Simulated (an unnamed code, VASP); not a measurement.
# Cross-check of HgPbSe2 between VASP and the unnamed code

One calculation is typed for both programs; each brings its own data sets and cutoff. How far apart do they land? The cell is invented: As first built, before any earlier steps moved the atoms: it takes the CdHgSe2 structure with some of its atoms replaced by other elements, volume scaled by an estimate. It may not be a known or stable phase. The cell comes out of the VASP series on this material, whose earlier steps may have relaxed, scaled or displaced it; both programs get it as it stands.

Calculated with the unnamed code; plane waves, with VASP 6.6.1 beside it; band structure at r2SCAN.

## Step 1: Starting point

The structure is tetragonal, space group P-4m2 (No. 115). The conventional cell has a = 4.555 Å, b = 4.555 Å, c = 6.595 Å, α = 90.00°, β = 90.00°, γ = 90.00°. Nearest to Pb lie 4 Se at 2.95 Å. Nearest to Hg lie 4 Se at 2.69 Å. Se has 2 Hg at 2.69 Å and 2 Pb at 2.95 Å nearest. As first built, before any earlier steps moved the atoms: sites of the CdHgSe2 structure (space group 115) filled with other elements, volume scaled by an estimate. Farther neighbours and most contacts between anions are not listed.

Coordinates:

```xyz
4
Lattice="4.5551 0.0000 0.0000 0.0000 4.5551 0.0000 0.0000 0.0000 6.5951" Properties=species:S:1:pos:R:3 pbc="T T T"
Pb    2.2775    2.2775    3.2976
Hg    0.0000    0.0000    0.0000
Se    2.2775    0.0000    1.4266
Se    0.0000    2.2775    5.1685
```

## Step 2: VASP: band structure, r2SCAN

Levels along a path test the potential and the projectors away from the mesh points.

Lines of VASP's logs that name or quote its potential files are left out.

Contents of INCAR:

```
SYSTEM = HgPbSe2
PREC = Accurate
ENCUT = 400
EDIFF = 1E-06
NELM = 100
ISMEAR = 0
SIGMA = 0.05
LREAL = .FALSE.
ALGO = Normal
METAGGA = R2SCAN
LASPH = .TRUE.
NBANDS = 33
LORBIT = 11
LWAVE = .FALSE.
LCHARG = .FALSE.
KPAR = 2
```

Contents of POSCAR:

```
HgPbSe2
1.0
    4.5550684959      0.0000000000      0.0000000000
    0.0000000000      4.5550684959      0.0000000000
    0.0000000000      0.0000000000      6.5951362489
Pb Hg Se
1 1 2
Direct
    0.5000000000      0.5000000000      0.5000000000
    0.0000000000      0.0000000000      0.0000000000
    0.5000000000      0.0000000000      0.2163099030
    0.0000000000      0.5000000000      0.7836900970
```

Contents of KPOINTS:

```
Automatic mesh
0
Gamma
5 5 4
0 0 0
```

Contents of KPOINTS_OPT:

```
Line mode
16
Line-mode
Reciprocal
  0.00000000   0.00000000   0.00000000 GAMMA
  0.00000000   0.50000000   0.00000000 X

  0.00000000   0.50000000   0.00000000 X
  0.50000000   0.50000000   0.00000000 M

  0.50000000   0.50000000   0.00000000 M
  0.00000000   0.00000000   0.00000000 GAMMA

  0.00000000   0.00000000   0.00000000 GAMMA
  0.00000000   0.00000000   0.50000000 Z

  0.00000000   0.00000000   0.50000000 Z
  0.00000000   0.50000000   0.50000000 R

  0.00000000   0.50000000   0.50000000 R
  0.50000000   0.50000000   0.50000000 A

  0.50000000   0.50000000   0.50000000 A
  0.00000000   0.00000000   0.50000000 Z

  0.00000000   0.50000000   0.00000000 X
  0.00000000   0.50000000   0.50000000 R

  0.50000000   0.50000000   0.00000000 M
  0.50000000   0.50000000   0.50000000 A
```

PAW data sets: Pb_d, Hg and Se (PBE family, release 64).

The run is started by

```console
> mpirun -np 2 vasp_std
```

Numbers of over 12 decimals in the logs are rounded to 6 here.

Log:

```text
[banner, memory and clock lines left out]
running    2 mpi-ranks, on    1 nodes
 distrk:  each k-point on    1 cores,    2 groups
 distr:  one band on    1 cores,    1 groups

 POSCAR found type information on POSCAR PbHgSe
 POSCAR found :  3 types and       4 ions
|                                                                             |
|               ----> ADVICE to this user running VASP <----                  |
|                                                                             |
|     You enforced a specific xc type in the INCAR file but a different       |
|     [... a line on the potential file left out ...]
|     I HOPE YOU KNOW WHAT YOU ARE DOING!                                     |
|                                                                             |

 LDA part: xc-table for (None), standard interpolation
 POSCAR, INCAR and KPOINTS ok, starting setup
 FFT: planning ... GRIDC
 FFT: planning ... GRID_SOFT
 FFT: planning ... GRID
 WAVECAR not read
 entering main loop
       N       E                     dE             d eps       ncg     rms          rms(c)
DAV:   1     0.177104531726E+03    0.17710E+03   -0.14686E+04  1188   0.900E+02
DAV:   2    -0.119917814844E+03   -0.29702E+03   -0.27912E+03  1272   0.270E+02
DAV:   3    -0.145159938175E+03   -0.25242E+02   -0.24804E+02  1525   0.883E+01
DAV:   4    -0.145874882043E+03   -0.71494E+00   -0.71392E+00  1368   0.170E+01
DAV:   5    -0.145897050543E+03   -0.22168E-01   -0.22167E-01  1632   0.299E+00    0.734E+00
DAV:   6    -0.135432248769E+03    0.10465E+02   -0.48081E+00  1399   0.251E+01    0.971E+00
DAV:   7    -0.135433368240E+03   -0.11195E-02   -0.57318E-01  1383   0.432E+00    0.648E+00
DAV:   8    -0.135432516943E+03    0.85130E-03   -0.12610E-01  1368   0.300E+00    0.208E+00
DAV:   9    -0.135436241920E+03   -0.37250E-02   -0.41517E-02  1404   0.115E+00    0.367E-01
DAV:  10    -0.135435905581E+03    0.33634E-03   -0.31936E-03  1332   0.349E-01    0.252E-01
DAV:  11    -0.135436092667E+03   -0.18709E-03   -0.10871E-03  1381   0.254E-01    0.116E-01
DAV:  12    -0.135436164483E+03   -0.71817E-04   -0.36635E-04  1516   0.162E-01    0.810E-02
DAV:  13    -0.135436156900E+03    0.75832E-05   -0.87371E-05  1292   0.559E-02    0.809E-03
DAV:  14    -0.135436159021E+03   -0.21207E-05   -0.54647E-06  1475   0.107E-02    0.501E-03
DAV:  15    -0.135436159251E+03   -0.23014E-06   -0.14928E-06  1188   0.123E-02
   1 F= -.13543616E+03 E0= -.13543616E+03  d E =-.627226E-14
 Start KPOINTS_OPT (optional k-point list driver)
k-point batch [1-18\144]
       N       E                     dE             ncg
DAV:   1     0.105123382053E+04   -0.64507E+04     1188
DAV:   2    -0.431302910765E+04   -0.53643E+04     1297
DAV:   3    -0.476937538878E+04   -0.45635E+03     1467
DAV:   4    -0.478232344557E+04   -0.12948E+02     1320
DAV:   5    -0.478271272683E+04   -0.38928E+00     1694
DAV:   6    -0.478272349961E+04   -0.10773E-01     1446
DAV:   7    -0.478272393849E+04   -0.43888E-03     1815
DAV:   8    -0.478272394169E+04   -0.32002E-05     1060
DAV:   9    -0.478272394193E+04   -0.24253E-06     1030
[...]
k-point batch [127-144\144]
       N       E                     dE             ncg
DAV:   1     0.791966853816E+03   -0.17590E+05     1196
DAV:   2    -0.444697745266E+04   -0.52389E+04     1239
DAV:   3    -0.487640124745E+04   -0.42942E+03     1502
DAV:   4    -0.488823018153E+04   -0.11829E+02     1431
DAV:   5    -0.488861193406E+04   -0.38175E+00     1724
DAV:   6    -0.488861996873E+04   -0.80347E-02     1474
DAV:   7    -0.488862029403E+04   -0.32529E-03     1763
DAV:   8    -0.488862029696E+04   -0.29286E-05     1252
DAV:   9    -0.488862029702E+04   -0.68139E-07     1004
```

From OUTCAR (step 2):

```text
ion  position               nearest neighbor table
   1  0.500  0.500  0.500-   3 2.95   4 2.95   3 2.95   4 2.95
   2  0.000  0.000  0.000-   3 2.69   4 2.69   4 2.69   3 2.69
   3  0.500  0.000  0.216-   2 2.69   2 2.69   1 2.95   1 2.95
   4  0.000  0.500  0.784-   2 2.69   2 2.69   1 2.95   1 2.95

  LATTYP: Found a simple tetragonal cell.
 ALAT       =     4.5550684959
 C/A-ratio  =     1.4478676347

 Subroutine GETGRP returns: Found  8 space group operations
 (whereof  8 operations were pure point group operations)

The static configuration has the point symmetry D_2d.

 Found     18 irreducible k-points:

   k-points           NKPTS =     18   k-points in BZ     NKDIM =     18   number of bands    NBANDS=     33

   dimension x,y,z NGX =    30 NGY =   30 NGZ =   48
   dimension x,y,z NGXF=    60 NGYF=   60 NGZF=   96

   ENCUT  =  400.0 eV  29.40 Ry    5.42 a.u.   7.43  7.43 10.75*2*pi/ulx,y,z

   NELECT =      38.0000    total number of electrons

 k-points in reciprocal lattice and weights: Automatic mesh
   0.00000000  0.00000000  0.00000000       0.010
   0.20000000  0.00000000  0.00000000       0.040
   0.40000000  0.00000000  0.00000000       0.040
   0.20000000  0.20000000  0.00000000       0.040
   0.40000000  0.20000000  0.00000000       0.080
   0.40000000  0.40000000  0.00000000       0.040
   0.00000000  0.00000000  0.25000000       0.020
   0.20000000  0.00000000  0.25000000       0.080
   0.40000000  0.00000000  0.25000000       0.080
[...]
0.40000000  0.20000000  0.50000000       0.080
   0.40000000  0.40000000  0.50000000       0.040

 average (electrostatic) potential at core
       1-101.4193       2 -46.5575       3 -60.3012       4 -60.3012

 E-fermi :   2.1619

 k-point     1 :       0.0000    0.0000    0.0000
  band No.  band energies     occupation
    ...
     15      -0.7997      2.00000
     16      -0.7997      2.00000
     17       0.7498      2.00000
     18       0.9845      2.00000
     19       0.9845      2.00000
     20       3.2411      0.00000
     21       3.6946      0.00000
     22       5.0438      0.00000
     23       5.0438      0.00000
     24       6.0495      0.00000
    ...

 k-point     2 :       0.2000    0.0000    0.0000
  band No.  band energies     occupation
    ...
     15      -1.2826      2.00000
     16      -0.6027      2.00000
     17       0.3708      2.00000
     18       0.8755      2.00000
     19       1.2183      2.00000
     20       3.5524      0.00000
     21       4.1844      0.00000
     22       5.0660      0.00000
     23       5.1711      0.00000
     24       6.6532      0.00000
    ...

 k-point     3 :       0.4000    0.0000    0.0000
  band No.  band energies     occupation
    ...
     15      -1.5207      2.00000
     16      -0.5128      2.00000
     17      -0.1410      2.00000
     18       0.5492      2.00000
     19       1.5532      2.00000
     20       3.7709      0.00000
     21       4.6945      0.00000
     22       5.2971      0.00000
     23       5.4079      0.00000
     24       7.2929      0.00000
    ...

  Total        0.4062810      0.4062810      0.3725279      0.0000000     -0.0000000      0.0000000
  in kB        4.7568944      4.7568944      4.3617003      0.0000000     -0.0000000      0.0000000
  external PRESSURE =       4.6251630 kB  Pullay stress =       0.0000000 kB

  energy-cutoff  :      400.00
  volume of cell :      136.84
      direct lattice vectors                 reciprocal lattice vectors
     4.555068496  0.000000000  0.000000000     0.219535667  0.000000000  0.000000000
     0.000000000  4.555068496  0.000000000     0.000000000  0.219535667  0.000000000
     0.000000000  0.000000000  6.595136249     0.000000000  0.000000000  0.151626890

 POSITION                                       TOTAL-FORCE (eV/Angst)
 -----------------------------------------------------------------------------------
      2.27753      2.27753      3.29757         0.000000      0.000000      0.000000
      0.00000      0.00000      0.00000        -0.000000     -0.000000      0.000000
      2.27753      0.00000      1.42659         0.000000     -0.000000      0.078194
      0.00000      2.27753      5.16854        -0.000000     -0.000000     -0.078194
 -----------------------------------------------------------------------------------
    total drift:                                0.000000      0.000000      0.000000

  FREE ENERGIE OF THE ION-ELECTRON SYSTEM (eV)
  ---------------------------------------------------
  free  energy   TOTEN  =      -135.4361592510 eV

  energy  without entropy=     -135.4361592510  energy(sigma->0) =     -135.43615925

 total charge
# of ion       s       p       d       tot
------------------------------------------
    1        1.477   0.553   9.818  11.848
    2        0.677   0.358   9.396  10.431
    3        1.463   2.362   0.021   3.847
    4        1.463   2.362   0.021   3.847
--------------------------------------------------
tot          5.080   5.635  19.256  29.972

[... 3 further parts left out ...]
```

The run ends at a pressure of 0.46 GPa, with forces up to 0.078 eV/Å.

[end of part 1 of 2]

[Lines on the potential files, build, host, timing and source positions are cut from VASP's logs without a mark.]

[Logs are printed without paths, hosts, clocks, repeated set-up lines and the standing remarks that a program may print on its own settings, such as how far it seeks lower states.]

[Hosts, paths, dates, database ids (printed as entryN), source tags and the programs' standing remarks are cut or masked in the printed files.]
